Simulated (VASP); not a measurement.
# Ti2AlC (P6_3/mmc) in VASP: a series of runs

Ti2AlC is run at these levels: PBEsol; tasks: single point.

Program: VASP 6.6.1. These are calculated values, not measurements. Logs are shortened: lines on timing, memory, paths and dates and some standing lists are left out, and cuts for length are marked.

## Step 1: The cell of the first run

It takes space group P6_3/mmc (No. 194, hexagonal). Conventional cell: a = 3.016 Å, b = 3.016 Å, c = 13.501 Å, α = 90.00°, β = 90.00°, γ = 120.00°. Ti (site symmetry 3m) has 3 C at 2.08 Å and 3 Al at 2.84 Å and 3 Ti at 2.86 Å within 2.9 Å. Al (site symmetry -6m2) has 6 Ti at 2.84 Å and 6 Al at 3.02 Å and 6 C at 3.80 Å within 3.8 Å. C (site symmetry -3m) has 6 Ti at 2.08 Å within 2.8 Å.

## Step 2: Single point, PBEsol

Input file INCAR:

```
SYSTEM = Ti2AlC
ALGO = Normal
EDIFF = 1E-6
ENCUT = 520
GGA = PS
ISIF = 2
ISMEAR = 1
LASPH = .TRUE.
LCHARG = .TRUE.
LELF = .TRUE.
LREAL = .FALSE.
LVHAR = .TRUE.
LWAVE = .FALSE.
NBANDS = 41
NELM = 60
PREC = Accurate
SIGMA = 0.15
```

Input file KPOINTS:

```
k-points
0
G
  10 10 2
  0 0 0
```

Input file POSCAR:

```
Ti2AlC
1.0
    3.0161264446      0.0000000000      0.0000000000
   -1.5080632223      2.6120421143      0.0000000000
    0.0000000000      0.0000000000     13.5010118375
Ti Al C
4 2 2
Direct
    0.3333333333      0.6666666667      0.0840131100
    0.6666666667      0.3333333333      0.5840131100
    0.6666666667      0.3333333333      0.9159868900
    0.3333333333      0.6666666667      0.4159868900
    0.3333333333      0.6666666667      0.7500000000
    0.6666666667      0.3333333333      0.2500000000
    0.0000000000      0.0000000000      0.0000000000
    0.0000000000      0.0000000000      0.5000000000
```

Potentials or basis: VASP PAW PBE potentials, release 64 (Ti_sv, Al, C).

Launch:

```
cat potpaw_PBE.64/Ti_sv/POTCAR potpaw_PBE.64/Al/POTCAR potpaw_PBE.64/C/POTCAR > POTCAR
mpirun -np 1 vasp_std > vasp.out
```

OUTCAR:

```text
SYSTEM = Ti2AlC
   EDIFF = 1E-6
   ENCUT = 520
   GGA = PS
   ISIF = 2
   ISMEAR = 1
   LASPH = .TRUE.
   LREAL = .FALSE.
   NELM = 60
   PREC = Accurate

 ion  position               nearest neighbor table
   1  0.333  0.667  0.084-   7 2.08   7 2.08   7 2.08   6 2.84   6 2.84   6 2.84   3 2.86   3 2.86
                             3 2.86
   2  0.667  0.333  0.584-   8 2.08   8 2.08   8 2.08   5 2.84   5 2.84   5 2.84   4 2.86   4 2.86
                             4 2.86
   3  0.667  0.333  0.916-   7 2.08   7 2.08   7 2.08   5 2.84   5 2.84   5 2.84   1 2.86   1 2.86
                             1 2.86
   4  0.333  0.667  0.416-   8 2.08   8 2.08   8 2.08   6 2.84   6 2.84   6 2.84   2 2.86   2 2.86
                             2 2.86
   5  0.333  0.667  0.750-   2 2.84   3 2.84   2 2.84   3 2.84   2 2.84   3 2.84
   6  0.667  0.333  0.250-   1 2.84   4 2.84   1 2.84   4 2.84   1 2.84   4 2.84
   7  0.000  0.000  0.000-   1 2.08   3 2.08   3 2.08   1 2.08   3 2.08   1 2.08
   8  0.000  0.000  0.500-   4 2.08   2 2.08   4 2.08   2 2.08   2 2.08   4 2.08

  LATTYP: Found a hexagonal cell.
 ALAT       =     3.0161264446
 C/A-ratio  =     4.4762751448

  Lattice vectors:

 A1 = (   3.0161264446,   0.0000000000,   0.0000000000)
 A2 = (  -1.5080632223,   2.6120421143,   0.0000000000)
 A3 = (   0.0000000000,   0.0000000000,  13.5010118375)

Analysis of symmetry for initial positions (statically):
=====================================================================
 Subroutine PRICEL returns:
 Original cell was already a primitive cell.

 Routine SETGRP: Setting up the symmetry group for a
 hexagonal supercell.

 Subroutine GETGRP returns: Found 24 space group operations
 (whereof 12 operations were pure point group operations)
 out of a pool of 24 trial point group operations.

The static configuration has the point symmetry D_3d.
 The point group associated with its full space group is D_6h.

Analysis of symmetry for dynamics (positions and initial velocities):
=====================================================================
 Subroutine PRICEL returns:
 Original cell was already a primitive cell.

 Routine SETGRP: Setting up the symmetry group for a
 hexagonal supercell.

 Subroutine GETGRP returns: Found 24 space group operations
 (whereof 12 operations were pure point group operations)
 out of a pool of 24 trial point group operations.

The dynamic configuration has the point symmetry D_3d.
 The point group associated with its full space group is D_6h.

 Subroutine INISYM returns: Found 24 space group operations
 (whereof 12 operations are pure point group operations),
 and found     1 'primitive' translations

----------------------------------------------------------------------------------------

                                     Primitive cell

  volume of cell :     106.3643

  direct lattice vectors                    reciprocal lattice vectors
     3.016126445  0.000000000  0.000000000     0.331551087  0.191421110  0.000000000
    -1.508063222  2.612042114  0.000000000     0.000000000  0.382842219  0.000000000
     0.000000000  0.000000000 13.501011838     0.000000000  0.000000000  0.074068523

  length of vectors
     3.016126445  3.016126438 13.501011838     0.382842218  0.382842219  0.074068523

  position of ions in fractional coordinates (direct lattice)
     0.333333333  0.666666667  0.084013110
     0.666666667  0.333333333  0.584013110
     0.666666667  0.333333333  0.915986890
     0.333333333  0.666666667  0.415986890
     0.333333333  0.666666667  0.750000000
     0.666666667  0.333333333  0.250000000
     0.000000000  0.000000000  0.000000000
     0.000000000  0.000000000  0.500000000

  ion indices of the primitive-cell ions
   primitive index   ion index
                 1           1
                 2           2
                 3           3
                 4           4
                 5           5
                 6           6
                 7           7
                 8           8

----------------------------------------------------------------------------------------

 KPOINTS: k-points

Automatic generation of k-mesh.
 Grid dimensions read from file:
 generate k-points for:   10   10    2

 Generating k-lattice:

  Cartesian coordinates                     Fractional coordinates (reciprocal lattice)
     0.033155109  0.019142111  0.000000000     0.100000000  0.000000000  0.000000000
     0.000000000  0.038284222  0.000000000     0.000000000  0.100000000  0.000000000
     0.000000000  0.000000000  0.037034261     0.000000000  0.000000000  0.500000000

  Length of vectors
     0.038284222  0.038284222  0.037034261

  Shift w.r.t. Gamma in fractional coordinates (k-lattice)
     0.000000000  0.000000000  0.000000000

 Subroutine IBZKPT returns following result:
 ===========================================

 Found     28 irreducible k-points:

 Following reciprocal coordinates:
            Coordinates               Weight
  0.000000  0.000000  0.000000      1.000000
  0.100000 -0.000000  0.000000      6.000000
  0.200000 -0.000000  0.000000      6.000000
  0.300000  0.000000  0.000000      6.000000
  0.400000 -0.000000  0.000000      6.000000
  0.500000 -0.000000  0.000000      3.000000
[... 16 lines left out ...]
  0.300000  0.100000  0.500000     12.000000
  0.400000  0.100000  0.500000     12.000000
 [... further k-points ...]
   k-points           NKPTS =     28   k-points in BZ     NKDIM =     28   number of bands    NBANDS=     41
   number of dos      NEDOS =    301   number of ions     NIONS =      8
   total plane-waves  NPLWV =  57600
   dimension x,y,z NGX =    24 NGY =   24 NGZ =  100
   dimension x,y,z NGXF=    48 NGYF=   48 NGZF=  200
   ions per type =               4   2   2
   NGX,Y,Z   is equivalent  to a cutoff of  13.23, 13.23, 12.31 a.u.
   NGXF,Y,Z  is equivalent  to a cutoff of  26.46, 26.46, 24.63 a.u.
 SYSTEM =  Ti2AlC
   PREC   = accura    normal or accurate (medium, high low for compatibility)
   ISTART =      0    job   : 0-new  1-cont  2-samecut
   ICHARG =      2    charge: 1-file 2-atom 10-const
   ISPIN  =      1    spin polarized calculation?
   LNONCOLLINEAR =      F non collinear calculations
   LSORBIT =      F    spin-orbit coupling
   LASPH  =      T    aspherical Exc in radial PAW
   ENCUT  =  520.0 eV  38.22 Ry    6.18 a.u.   5.61  5.61 25.10*2*pi/ulx,y,z
   NELM   =     60;   NELMIN=  2; NELMDL= -5     # of ELM steps
   EDIFF  = 0.1E-05   stopping-criterion for ELM
   LREAL  =      F    real-space projection
[... 7 lines left out ...]
   TEBEG  =    0.0;   TEEND  =   0.0 temperature during run
   PSTRESS=    0.0 pullay stress
   NELECT =      62.0000    total number of electrons
   NUPDOWN=      -1.0000    fix difference up-down
   EMIN   =  10.00;   EMAX   =-10.00  energy-range for DOS
   EFERMI =   0.00;   METHOD = LEGACY
   ISMEAR =     1;   SIGMA  =   0.15  broadening in eV -4-tet -1-fermi 0-gaus
   EFERMI_NEDOS =   21; number of points for ismear=-14 and -15
   IALGO  =     38    algorithm
   IMIX   =      4    mixing-type and parameters
     AMIX     =   0.40;   BMIX     =  1.00
     AMIX_MAG =   1.60;   BMIX_MAG =  1.00
  volume/ion in A,a.u.               =      13.30        89.72
  Fermi-wavevector in a.u.,A,eV,Ry     =   1.367540  2.584276 25.445150  1.870166
  Thomas-Fermi vector in A             =   2.493584
   LORBIT       =      0    0 simple, 1 ext, 2 COOP (PROOUT), +10 PAW based schemes
   GGA     = PS    functional components
   LHFCALC =     F    Hartree Fock is set to
   AEXX    =    0.0000 exact exchange contribution
   IVDW    =     0    specifies the selected vdW correction
   LEPSILON=     F    determine dielectric tensor
   LRPA    =     F    only Hartree local field effects (RPA)
 non-spin polarized calculation
 Methfessel and Paxton  Order N= 1 SIGMA  =   0.15
  energy-cutoff  :      520.00
  volume of cell :      106.36
 maximum number of plane-waves:      2907
 NGX is ok and might be reduce to    24
   NGX = 11   NGY = 11   NGZ = 51

 number of electron      62.0000011 magnetization

 Free energy of the ion-electron system (eV)
  ---------------------------------------------------
  ext. energy  EPLUGINS =         0.00000000
  ---------------------------------------------------
  free energy    TOTEN  =       -66.84899299 eV

  energy without entropy =      -66.84788126  energy(sigma->0) =      -66.84862241

 E-fermi :   8.3793     XC(G=0): -11.7090

 val. band max:        8.3371041708   @ k =   0.2000  -0.0000   0.0000
 cond. band min:       8.4041374725   @ k =   0.2000   0.2000   0.0000
 fundamental gap:      0.0670333017
 Fermi energy:         8.3792676315

 k-point     1 :       0.0000    0.0000    0.0000
  band No.  band energies     occupation
      1     -47.8291      2.00000
      2     -47.8291      2.00000
      3     -47.7436      2.00000
      4     -47.7435      2.00000
      5     -24.5042      2.00000
      6     -24.5012      2.00000
[... 33 lines left out ...]
     40      11.1714     -0.00000
     41      11.2135     -0.00000

 k-point     2 :       0.1000   -0.0000    0.0000
  band No.  band energies     occupation
      1     -47.8217      2.00000
      2     -47.8216      2.00000
      3     -47.7399      2.00000
      4     -47.7398      2.00000
      5     -24.4924      2.00000
      6     -24.4895      2.00000
[... 33 lines left out ...]
     40      11.2289     -0.00000
     41      11.3121     -0.00000

 k-point     3 :       0.2000   -0.0000    0.0000
  band No.  band energies     occupation
      1     -47.8018      2.00000
      2     -47.8017      2.00000
      3     -47.7305      2.00000
      4     -47.7304      2.00000
      5     -24.4631      2.00000
      6     -24.4608      2.00000
[... 875 lines left out ...]
      2     -47.7598      2.00000
      3     -47.7157      2.00000
      4     -47.7157      2.00000
      5     -24.4304      2.00000
      6     -24.4304      2.00000
[... 33 lines left out ...]
     40      11.3646     -0.00000
     41      11.8969      0.00000

 k-point    24 :       0.4000    0.1000    0.5000
  band No.  band energies     occupation
      1     -47.7418      2.00000
      2     -47.7418      2.00000
      3     -47.7134      2.00000
      4     -47.7134      2.00000
      5     -24.4446      2.00000
      6     -24.4446      2.00000
[... 33 lines left out ...]
     40      11.7589      0.00000
     41      12.0549      0.00000

 [... further k-points ...]

------------------------ aborting loop because EDIFF is reached ----------------------------------------

  FORCE on cell =-STRESS in cart. coord.  units (eV):
  Direction    XX          YY          ZZ          XY          YZ          ZX
  --------------------------------------------------------------------------------------
  -------------------------------------------------------------------------------------
  Total        2.4182446      2.4182445      2.7980854      0.0000000     -0.0000000      0.0000000
  in kB       36.4262752     36.4262749     42.1478582      0.0000000     -0.0000000      0.0000000
  external PRESSURE =      38.3334694 kB  Pullay stress =       0.0000000 kB

 VOLUME and BASIS-vectors are now :
 -----------------------------------------------------------------------------
  energy-cutoff  :      520.00
  volume of cell :      106.36
      direct lattice vectors                 reciprocal lattice vectors
     3.016126445  0.000000000  0.000000000     0.331551087  0.191421110  0.000000000
    -1.508063222  2.612042114  0.000000000     0.000000000  0.382842219  0.000000000
     0.000000000  0.000000000 13.501011838     0.000000000  0.000000000  0.074068523

 POSITION                                       TOTAL-FORCE (eV/Angst)
 -----------------------------------------------------------------------------------
     -0.00000      1.74136      1.13426        -0.000000     -0.000000      0.061822
      1.50806      0.87068      7.88477         0.000000     -0.000000      0.061822
      1.50806      0.87068     12.36675         0.000000      0.000000     -0.061822
     -0.00000      1.74136      5.61624        -0.000000      0.000000     -0.061822
     -0.00000      1.74136     10.12576        -0.000000      0.000000      0.000000
      1.50806      0.87068      3.37525        -0.000000      0.000000      0.000000
      0.00000      0.00000      0.00000        -0.000000      0.000000      0.000000
      0.00000      0.00000      6.75051        -0.000000      0.000000      0.000000
 -----------------------------------------------------------------------------------
    total drift:                               -0.000000      0.000000     -0.000000

  FREE ENERGIE OF THE ION-ELECTRON SYSTEM (eV)
  ---------------------------------------------------
  free  energy   TOTEN  =       -66.8489929916 eV

  energy  without entropy=      -66.8478812585  energy(sigma->0) =      -66.84862241
```

Wall time 94 s (1 thread of Intel Xeon 6975P-C (Granite Rapids), shared host); peak memory 0.27 GiB.

Results:

* Free energy: -66.8490 eV
* Pressure: 3.8 GPa
* Largest force: 0.062 eV/Å
* Band gap on the k mesh: zero (bands 31 and 32 overlap by 1.82 eV)

Forces in eV/Å, atoms in the order of the input:
```
Ti   0.000  0.000  0.062
Ti   0.000  0.000  0.062
Ti   0.000  0.000 -0.062
Ti   0.000  0.000 -0.062
Al   0.000  0.000  0.000
Al   0.000  0.000  0.000
C    0.000  0.000  0.000
C    0.000  0.000  0.000
```

Caveat: the cell stands under pressure; the PAW data sets were made with another functional, which shifts forces and pressure a little.

(Continued in part 2 of 2.)
